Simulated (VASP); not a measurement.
# Gap of HfO2, level by level, part 2 of 6

How does the gap of HfO2 depend on the functional? The start is a cell from a database of measured crystal structures.

VASP 6.6.1, plane waves and PAW; the level of theory is named at each step.

Still holding for the runs below: Spin-orbit coupling is off here; it can split and shift levels that hold much weight on Hf by tenths of an eV or more.

So far, least gap on mesh and path (eV): step 2 (bands, level LDA, k 3×3×3) 3.93.

### 3. Bands with PBEsol, k 3×3×3

This step: PBEsol; plane waves and PAW (Hf_pv, O) (VASP 6.6.1).

PBEsol restores the gradient expansion of exchange and is tuned for the cells of solids.

File INCAR:

```
SYSTEM = HfO2
PREC = Accurate
ENCUT = 520
EDIFF = 1E-06
NELM = 100
ISMEAR = 0
SIGMA = 0.02
LREAL = .FALSE.
ALGO = Normal
GGA = PS
NBANDS = 72
LASPH = .TRUE.
LORBIT = 11
LWAVE = .FALSE.
LCHARG = .FALSE.
KPAR = 2
NCORE = 4
```

File POSCAR:

```
HfO2
1.0
    5.1180000000      0.0000000000      0.0000000000
    0.0000000000      5.1857000000      0.0000000000
   -0.8586630598      0.0000000000      5.2138671406
Hf O
4 8
Direct
    0.2755000000      0.0397000000      0.2080000000
    0.7245000000      0.5397000000      0.2920000000
    0.7245000000      0.9603000000      0.7920000000
    0.2755000000      0.4603000000      0.7080000000
    0.4487000000      0.7581000000      0.4801000000
    0.5513000000      0.2581000000      0.0199000000
    0.5513000000      0.2419000000      0.5199000000
    0.4487000000      0.7419000000      0.9801000000
    0.0742000000      0.3316000000      0.3467000000
    0.9258000000      0.8316000000      0.1533000000
    0.9258000000      0.6684000000      0.6533000000
    0.0742000000      0.1684000000      0.8467000000
```

File KPOINTS:

```
Automatic mesh
0
Gamma
3 3 3
0 0 0
```

File KPOINTS_OPT:

```
Line mode
12
Line-mode
Reciprocal
  0.00000000   0.00000000   0.00000000 GAMMA
  0.00000000   0.00000000   0.50000000 Y

  0.00000000   0.00000000   0.50000000 Y
 -0.43273102   0.00000000   0.57260065 H

 -0.43273102   0.00000000   0.57260065 H
 -0.50000000   0.00000000   0.50000000 C

 -0.50000000   0.00000000   0.50000000 C
 -0.50000000   0.50000000   0.50000000 E

 -0.50000000   0.50000000   0.50000000 E
 -0.56726898   0.50000000   0.42739935 M1

 -0.56726898   0.50000000   0.42739935 M1
 -0.50000000   0.50000000   0.00000000 A

 -0.50000000   0.50000000   0.00000000 A
 -0.50000000   0.00000000   0.00000000 X

 -0.50000000   0.00000000   0.00000000 X
 -0.56726898   0.00000000   0.42739935 H1

 -0.43273102   0.50000000   0.57260065 M
  0.00000000   0.50000000   0.50000000 D

  0.00000000   0.50000000   0.50000000 D
  0.00000000   0.50000000   0.00000000 Z

  0.00000000   0.00000000   0.50000000 Y
  0.00000000   0.50000000   0.50000000 D
```

The projector-augmented-wave data sets are Hf_pv and O (PBE family, release 64).

On the command line:

```console
$ mpirun -np 8 vasp_std
```

Output:

```text
[banner, memory and clock lines left out]
running    8 mpi-ranks, on    1 nodes
 distrk:  each k-point on    4 cores,    2 groups
 distr:  one band on    4 cores,    1 groups

 POSCAR found type information on POSCAR HfO
 POSCAR found :  2 types and      12 ions
 [... a notice as in an earlier step ...]

 LDA part: xc-table for (Slater+PW92), standard interpolation
 POSCAR, INCAR and KPOINTS ok, starting setup
 FFT: planning ... GRIDC
 FFT: planning ... GRID_SOFT
 FFT: planning ... GRID
 WAVECAR not read
 entering main loop
       N       E                     dE             d eps       ncg     rms          rms(c)
DAV:   1     0.515755860104E+03    0.51576E+03   -0.47954E+04  1440   0.122E+03
DAV:   2    -0.112487364962E+03   -0.62824E+03   -0.59746E+03  1680   0.343E+02
DAV:   3    -0.146698176765E+03   -0.34211E+02   -0.33953E+02  1736   0.701E+01
DAV:   4    -0.147035099291E+03   -0.33692E+00   -0.33665E+00  1696   0.737E+00
DAV:   5    -0.147039586042E+03   -0.44868E-02   -0.44864E-02  1728   0.795E-01    0.110E+02
DAV:   6    -0.127840383365E+03    0.19199E+02   -0.50116E+01  1520   0.307E+01    0.866E+01
DAV:   7    -0.127416849824E+03    0.42353E+00   -0.43919E+00  1680   0.828E+00    0.500E+01
DAV:   8    -0.127380802506E+03    0.36047E-01   -0.44267E-01  1632   0.340E+00    0.150E+01
DAV:   9    -0.127313996564E+03    0.66806E-01   -0.18601E-01  1560   0.190E+00    0.709E+00
DAV:  10    -0.127312567951E+03    0.14286E-02   -0.10547E-02  1768   0.459E-01    0.140E+00
DAV:  11    -0.127312674541E+03   -0.10659E-03   -0.12098E-03  1728   0.150E-01    0.371E-01
DAV:  12    -0.127312727353E+03   -0.52812E-04   -0.50273E-05  1712   0.414E-02    0.615E-02
DAV:  13    -0.127312729614E+03   -0.22618E-05   -0.10303E-05  1696   0.154E-02    0.362E-02
DAV:  14    -0.127312730799E+03   -0.11847E-05   -0.30301E-06  1624   0.860E-03    0.933E-03
DAV:  15    -0.127312731352E+03   -0.55287E-06   -0.45683E-07   968   0.309E-03
   1 F= -.12731273E+03 E0= -.12731273E+03  d E =-.118098E-23
 Start KPOINTS_OPT (optional k-point list driver)
k-point batch [1-10\132]
       N       E                     dE             ncg
DAV:   1    -0.211088806493E+04   -0.82395E+04     1440
DAV:   2    -0.792104488602E+04   -0.58102E+04     1664
DAV:   3    -0.826499283651E+04   -0.34395E+03     1744
DAV:   4    -0.826951007420E+04   -0.45172E+01     1720
DAV:   5    -0.826960590908E+04   -0.95835E-01     1856
DAV:   6    -0.826960881189E+04   -0.29028E-02     1784
DAV:   7    -0.826960892270E+04   -0.11080E-03     1896
DAV:   8    -0.826960892744E+04   -0.47437E-05     1448
DAV:   9    -0.826960892769E+04   -0.25552E-06     1168
[...]
k-point batch [131-132\132]
       N       E                     dE             ncg
DAV:   1     0.149766266854E+05   -0.46355E+04      288
DAV:   2     0.137990225755E+05   -0.11776E+04      320
DAV:   3     0.137303832753E+05   -0.68639E+02      352
DAV:   4     0.137294755601E+05   -0.90772E+00      344
DAV:   5     0.137294574645E+05   -0.18096E-01      376
DAV:   6     0.137294569292E+05   -0.53531E-03      360
DAV:   7     0.137294569185E+05   -0.10659E-04      368
DAV:   8     0.137294569181E+05   -0.43228E-06      312
```

Elapsed: 2.2 min, on 8 MPI ranks of Intel Xeon Platinum 8259CL at 2.50GHz (Skylake/Cascade Lake), shared host; peak memory 1.6 GiB.

OUTCAR, selected parts (step 3):

```text
 Found     10 irreducible k-points:

   NELECT =      88.0000    total number of electrons

 E-fermi :   3.0680

 k-point     1 :       0.0000    0.0000    0.0000
  band No.  band energies     occupation
    ...
     40       1.9293      2.00000
     41       2.3845      2.00000
     42       2.4061      2.00000
     43       2.7635      2.00000
     44       2.9305      2.00000
     45       7.3672      0.00000
     46       7.9474      0.00000
     47       8.1332      0.00000
     48       8.3489      0.00000
     49       8.5303      0.00000
    ...

 k-point     2 :       0.3333    0.0000    0.0000
  band No.  band energies     occupation
    ...
     40       2.0766      2.00000
     41       2.2582      2.00000
     42       2.3627      2.00000
     43       2.3935      2.00000
     44       2.8620      2.00000
     45       7.0888      0.00000
     46       7.8409      0.00000
     47       8.1017      0.00000
     48       8.1168      0.00000
     49       8.6817      0.00000
    ...

  Total       -3.9431642     -4.5340032     -3.4469335      0.0000000      0.0000000     -0.1389225
  in kB      -45.6549437    -52.4958261    -39.9094600      0.0000000      0.0000000     -1.6084797
  external PRESSURE =     -46.0200766 kB  Pullay stress =       0.0000000 kB

 POSITION                                       TOTAL-FORCE (eV/Angst)
 -----------------------------------------------------------------------------------
      1.23141      0.20587      1.08448         0.160144      0.070747     -0.010272
      3.45726      2.79872      1.52245        -0.160144      0.070747      0.010272
      3.02793      4.97983      4.12938        -0.160144     -0.070747      0.010272
      0.80208      2.38698      3.69142         0.160144     -0.070747     -0.010272
      1.88420      3.93128      2.50318        -0.038325     -0.036671     -0.078545
      2.80447      1.33843      0.10376         0.038325     -0.036671      0.078545
      2.37513      1.25442      2.71069         0.038325      0.036671      0.078545
      1.45487      3.84727      5.11011        -0.038325      0.036671     -0.078545
      0.08206      1.71958      1.80765        -0.383102      0.192740     -0.052276
      4.60661      4.31243      0.79929         0.383102      0.192740      0.052276
      4.17728      3.46612      3.40622         0.383102     -0.192740      0.052276
     -0.34727      0.87327      4.41458        -0.383102     -0.192740     -0.052276
 -----------------------------------------------------------------------------------
    total drift:                                0.000000     -0.000000      0.000000

  FREE ENERGIE OF THE ION-ELECTRON SYSTEM (eV)
  ---------------------------------------------------
  free  energy   TOTEN  =      -127.3127313521 eV

  energy  without entropy=     -127.3127313521  energy(sigma->0) =     -127.31273135

 total charge
# of ion       s       p       d       tot
------------------------------------------
    1        0.317   6.640   1.489   8.446
    2        0.317   6.640   1.489   8.446
    3        0.317   6.640   1.489   8.446
    4        0.317   6.640   1.489   8.446
    5        1.552   3.523   0.000   5.075
    6        1.552   3.523   0.000   5.075
    7        1.552   3.523   0.000   5.075
    8        1.552   3.523   0.000   5.075
    9        1.557   3.534   0.000   5.092
   10        1.557   3.534   0.000   5.092
   11        1.557   3.534   0.000   5.092
   12        1.557   3.534   0.000   5.092
--------------------------------------------------
tot         13.706  54.787   5.956  74.449

[... 9 parts as in an earlier step ...]

[... 5 further parts left out ...]
```

The PAW data sets were made with PBE, which is usual practice but a small mismatch for other functionals. At this level the cell is under a tension of 4.6 GPa, so at these settings it is away from equilibrium.

This step gave:

```yaml
scf_cycles: 15
free_energy_toten: -127.3127 eV
fermi_energy: 3.068 eV
pressure: -4.602 GPa
least_gap_on_mesh_and_path: 4.009 eV
least_direct_gap_on_mesh_and_path: 4.082 eV
```

The electronic bands at the labelled points (eV, zero at the valence-band top; v1 is the highest filled band, c1 the lowest empty one):

```tsv
point	v4	v3	v2	v1	c1	c2	c3	c4
Γ	-0.55	-0.52	-0.17	0.00	4.44	5.02	5.20	5.42
0.55 of the way	-0.75	-0.61	-0.38	-0.26	4.55	4.88	5.02	5.43
Y	-0.81	-0.81	-0.49	-0.49	4.71	4.71	5.15	5.15
0.45 of the way	-0.92	-0.78	-0.52	-0.37	4.44	4.69	5.10	5.29
H	-1.07	-0.76	-0.65	-0.35	4.25	4.45	5.37	5.50
0.45 of the way	-1.05	-0.85	-0.59	-0.42	4.28	4.40	5.42	5.50
C	-0.98	-0.98	-0.50	-0.50	4.34	4.34	5.47	5.47
0.45 of the way	-0.86	-0.86	-0.61	-0.61	4.36	4.36	5.36	5.36
E	-1.04	-1.04	-0.75	-0.75	4.50	4.50	5.21	5.21
0.45 of the way	-1.04	-1.04	-0.74	-0.74	4.51	4.51	5.21	5.21
M1	-1.03	-1.03	-0.72	-0.72	4.52	4.52	5.24	5.24
0.45 of the way	-1.05	-1.05	-0.69	-0.69	4.64	4.64	5.22	5.22
A	-0.89	-0.89	-0.59	-0.59	4.74	4.74	5.19	5.19
0.45 of the way	-0.96	-0.65	-0.64	-0.38	4.38	4.68	5.18	5.42
X	-0.69	-0.57	-0.49	-0.09	4.01	5.07	5.16	5.20
0.45 of the way	-0.84	-0.84	-0.52	-0.05	4.07	4.82	5.17	5.40
H1	-1.07	-0.76	-0.65	-0.35	4.25	4.45	5.37	5.50
jump to M	-1.03	-1.03	-0.72	-0.72	4.52	4.52	5.24	5.24
0.45 of the way	-0.95	-0.95	-0.64	-0.64	4.61	4.61	5.32	5.32
D	-0.92	-0.92	-0.63	-0.63	4.89	4.89	5.04	5.04
0.45 of the way	-0.79	-0.79	-0.54	-0.54	4.97	4.97	5.19	5.19
Z	-0.80	-0.80	-0.42	-0.42	5.01	5.01	5.51	5.51
jump to Y	-0.81	-0.81	-0.49	-0.49	4.71	4.71	5.15	5.15
0.45 of the way	-0.80	-0.80	-0.59	-0.59	4.76	4.76	5.23	5.23
D	-0.92	-0.92	-0.63	-0.63	4.89	4.89	5.04	5.04
```

Of the projections kept (Hf, O), the largest for each band there, as a share of the weight inside these atoms' spheres; weight between the spheres isn't counted:

```tsv
point	v4	v3	v2	v1	c1	c2	c3	c4
Γ	O 0.92	O 0.88	O 0.92	O 1.00	Hf 0.94	Hf 0.98	Hf 0.84	Hf 0.90
Y	O 0.84	O 0.84	O 0.92	O 0.92	Hf 0.84	Hf 0.84	Hf 0.94	Hf 0.94
H	O 0.85	O 0.94	O 0.86	O 0.93	Hf 0.87	Hf 0.88	Hf 0.85	Hf 0.85
C	O 0.88	O 0.88	O 0.91	O 0.91	Hf 0.88	Hf 0.88	Hf 0.83	Hf 0.83
E	O 0.83	O 0.83	O 0.86	O 0.86	Hf 0.85	Hf 0.85	Hf 0.91	Hf 0.91
M1	O 0.83	O 0.83	O 0.87	O 0.87	Hf 0.85	Hf 0.85	Hf 0.91	Hf 0.91
```

Force by atom:

```tsv
atom	x (eV/Å)	y (eV/Å)	z (eV/Å)	size
Hf1	0.160	0.071	-0.010	0.175
Hf2	-0.160	0.071	0.010	0.175
Hf3	-0.160	-0.071	0.010	0.175
Hf4	0.160	-0.071	-0.010	0.175
O5	-0.038	-0.037	-0.079	0.095
O6	0.038	-0.037	0.079	0.095
O7	0.038	0.037	0.079	0.095
O8	-0.038	0.037	-0.079	0.095
O9	-0.383	0.193	-0.052	0.432
O10	0.383	0.193	0.052	0.432
O11	0.383	-0.193	0.052	0.432
O12	-0.383	-0.193	-0.052	0.432
```

The gap is 4.01 eV, indirect, from Γ to X. Against LDA that is +0.08 eV; the cost is about the same.

### 4. Bands with PBE, k 3×3×3

This step: PBE; plane waves and PAW (Hf_pv, O) (VASP 6.6.1).

PBE, the usual starting point, adds the gradient of the density.

INCAR: that of step 3 with these lines changed.

```diff
@@ -9,3 +9,3 @@
 ALGO = Normal
-GGA = PS
+GGA = PE
 NBANDS = 72
```

POSCAR is that of step 3.

KPOINTS is that of step 3.

KPOINTS_OPT is that of step 3.

On the command line:

```console
$ mpirun -np 8 vasp_std
```

Output:

```text
[banner, memory and clock lines left out]
running    8 mpi-ranks, on    1 nodes
[...]
LDA part: xc-table for (Slater+PW92), standard interpolation
 POSCAR, INCAR and KPOINTS ok, starting setup
[...]
entering main loop
       N       E                     dE             d eps       ncg     rms          rms(c)
DAV:   1     0.523864945710E+03    0.52386E+03   -0.48077E+04  1440   0.122E+03
DAV:   2    -0.108999373925E+03   -0.63286E+03   -0.60235E+03  1688   0.344E+02
DAV:   3    -0.143464843704E+03   -0.34465E+02   -0.34214E+02  1728   0.706E+01
DAV:   4    -0.143803169327E+03   -0.33833E+00   -0.33808E+00  1696   0.741E+00
[...]
DAV:  14    -0.122027098239E+03   -0.33815E-05   -0.46175E-06  1584   0.107E-02    0.506E-03
DAV:  15    -0.122027099375E+03   -0.11363E-05   -0.78257E-07  1152   0.389E-03    0.222E-02
DAV:  16    -0.122027099047E+03    0.32815E-06   -0.19362E-07  1024   0.182E-03
   1 F= -.12202710E+03 E0= -.12202710E+03  d E =-.324647E-20
 Start KPOINTS_OPT (optional k-point list driver)
k-point batch [1-10\132]
       N       E                     dE             ncg
DAV:   1    -0.196333226370E+04   -0.80920E+04     1440
DAV:   2    -0.780062020991E+04   -0.58373E+04     1664
DAV:   3    -0.814577243393E+04   -0.34515E+03     1744
DAV:   4    -0.815031721707E+04   -0.45448E+01     1736
DAV:   5    -0.815041509039E+04   -0.97873E-01     1856
DAV:   6    -0.815041829461E+04   -0.32042E-02     1808
DAV:   7    -0.815041841027E+04   -0.11566E-03     1880
DAV:   8    -0.815041841547E+04   -0.51999E-05     1480
DAV:   9    -0.815041841576E+04   -0.29044E-06     1168
[...]
k-point batch [131-132\132]
       N       E                     dE             ncg
DAV:   1     0.150063591512E+05   -0.46058E+04      288
DAV:   2     0.138232446315E+05   -0.11831E+04      320
DAV:   3     0.137543880281E+05   -0.68857E+02      352
DAV:   4     0.137534753712E+05   -0.91266E+00      344
DAV:   5     0.137534569767E+05   -0.18395E-01      368
DAV:   6     0.137534564213E+05   -0.55543E-03      352
DAV:   7     0.137534564100E+05   -0.11248E-04      368
DAV:   8     0.137534564096E+05   -0.45993E-06      304
```

Elapsed: 2.1 min, on 8 MPI ranks; peak memory 1.5 GiB.

From OUTCAR (step 4):

```text
  Total        2.3272176      1.7066064      2.8548181      0.0000000      0.0000000      0.2270719
  in kB       26.9451093     19.7595169     33.0537994      0.0000000      0.0000000      2.6290957
  external PRESSURE =      26.5861419 kB  Pullay stress =       0.0000000 kB

 POSITION                                       TOTAL-FORCE (eV/Angst)
 -----------------------------------------------------------------------------------
      1.23141      0.20587      1.08448         0.159955      0.017989      0.030497
      3.45726      2.79872      1.52245        -0.159955      0.017989     -0.030497
      3.02793      4.97983      4.12938        -0.159955     -0.017989     -0.030497
      0.80208      2.38698      3.69142         0.159955     -0.017989      0.030497
      1.88420      3.93128      2.50318        -0.114221     -0.031919     -0.079034
      2.80447      1.33843      0.10376         0.114221     -0.031919      0.079034
      2.37513      1.25442      2.71069         0.114221      0.031919      0.079034
      1.45487      3.84727      5.11011        -0.114221      0.031919     -0.079034
      0.08206      1.71958      1.80765        -0.404050      0.180846     -0.117247
      4.60661      4.31243      0.79929         0.404050      0.180846      0.117247
      4.17728      3.46612      3.40622         0.404050     -0.180846      0.117247
     -0.34727      0.87327      4.41458        -0.404050     -0.180846     -0.117247
 -----------------------------------------------------------------------------------
    total drift:                                0.000000     -0.000000      0.000000

  FREE ENERGIE OF THE ION-ELECTRON SYSTEM (eV)
  ---------------------------------------------------
  free  energy   TOTEN  =      -122.0270990468 eV

  energy  without entropy=     -122.0270990468  energy(sigma->0) =     -122.02709905

[... 2 parts as in an earlier step ...]

[... 1 further part left out ...]
[key lines of the parts left out:]
E-fermi :   3.2076
```

At this level the cell is under a pressure of 2.7 GPa, so at these settings it is away from equilibrium.

Electronic bands along the path, in eV, zero at the valence-band top; v1 is the highest filled band, c1 the lowest empty one:

```tsv
point	v4	v3	v2	v1	c1	c2	c3	c4
Γ	-0.54	-0.52	-0.17	0.00	4.54	5.10	5.28	5.50
0.55 of the way	-0.74	-0.60	-0.38	-0.26	4.65	4.96	5.11	5.51
Y	-0.81	-0.81	-0.49	-0.49	4.79	4.79	5.23	5.23
0.45 of the way	-0.91	-0.77	-0.51	-0.37	4.53	4.78	5.18	5.36
H	-1.06	-0.75	-0.64	-0.35	4.34	4.54	5.45	5.58
0.45 of the way	-1.04	-0.84	-0.59	-0.41	4.38	4.49	5.50	5.58
C	-0.96	-0.96	-0.50	-0.50	4.43	4.43	5.55	5.55
0.45 of the way	-0.85	-0.85	-0.61	-0.61	4.45	4.45	5.45	5.45
E	-1.03	-1.03	-0.74	-0.74	4.60	4.60	5.30	5.30
0.45 of the way	-1.03	-1.03	-0.73	-0.73	4.61	4.61	5.31	5.31
M1	-1.02	-1.02	-0.71	-0.71	4.62	4.62	5.33	5.33
0.45 of the way	-1.04	-1.04	-0.68	-0.68	4.74	4.74	5.31	5.31
A	-0.89	-0.89	-0.58	-0.58	4.83	4.83	5.28	5.28
0.45 of the way	-0.94	-0.65	-0.63	-0.38	4.48	4.77	5.26	5.50
X	-0.69	-0.56	-0.49	-0.09	4.11	5.15	5.24	5.28
0.45 of the way	-0.84	-0.84	-0.52	-0.05	4.17	4.91	5.25	5.48
H1	-1.06	-0.75	-0.64	-0.35	4.34	4.54	5.45	5.58
jump to M	-1.02	-1.02	-0.71	-0.71	4.62	4.62	5.33	5.33
0.45 of the way	-0.94	-0.94	-0.63	-0.63	4.71	4.71	5.40	5.40
D	-0.91	-0.91	-0.62	-0.62	4.98	4.98	5.13	5.13
0.45 of the way	-0.79	-0.79	-0.53	-0.53	5.05	5.05	5.28	5.28
Z	-0.79	-0.79	-0.42	-0.42	5.10	5.10	5.58	5.58
jump to Y	-0.81	-0.81	-0.49	-0.49	4.79	4.79	5.23	5.23
0.45 of the way	-0.79	-0.79	-0.58	-0.58	4.85	4.85	5.31	5.31
D	-0.91	-0.91	-0.62	-0.62	4.98	4.98	5.13	5.13
```

Of the projections kept (Hf, O), the largest for each band there, as a share of the weight inside these atoms' spheres; weight between the spheres isn't counted:

```tsv
point	v4	v3	v2	v1	c1	c2	c3	c4
Γ	O 0.92	O 0.88	O 0.92	O 1.00	Hf 0.95	Hf 0.98	Hf 0.85	Hf 0.90
Y	O 0.84	O 0.84	O 0.93	O 0.93	Hf 0.85	Hf 0.85	Hf 0.95	Hf 0.95
H	O 0.85	O 0.94	O 0.86	O 0.93	Hf 0.88	Hf 0.89	Hf 0.85	Hf 0.85
C	O 0.88	O 0.88	O 0.91	O 0.91	Hf 0.88	Hf 0.88	Hf 0.83	Hf 0.83
E	O 0.84	O 0.84	O 0.86	O 0.86	Hf 0.86	Hf 0.86	Hf 0.92	Hf 0.92
M1	O 0.83	O 0.83	O 0.87	O 0.87	Hf 0.85	Hf 0.85	Hf 0.92	Hf 0.92
```

The gap is 4.11 eV, indirect, from Γ to X. Against LDA that is +0.18 eV; the cost is about the same.

(Continued in part 3 of 6.)

[Lines on the potential files, build, host, timing and source positions are cut from VASP's logs without a mark.]

[Logs are printed without paths, hosts, clocks, repeated set-up lines and the standing remarks that a program may print on its own settings, such as how far it seeks lower states.]

[Hosts, paths, dates, database ids (printed as entryN), source tags and the programs' standing remarks are cut or masked in the printed files.]

[A measured line is paired with the nearest computed mode of its activity, which favours agreement.]

[In band tables of VASP the shares of atoms and orbitals are scaled to a sum of 1 inside the atoms' spheres.]
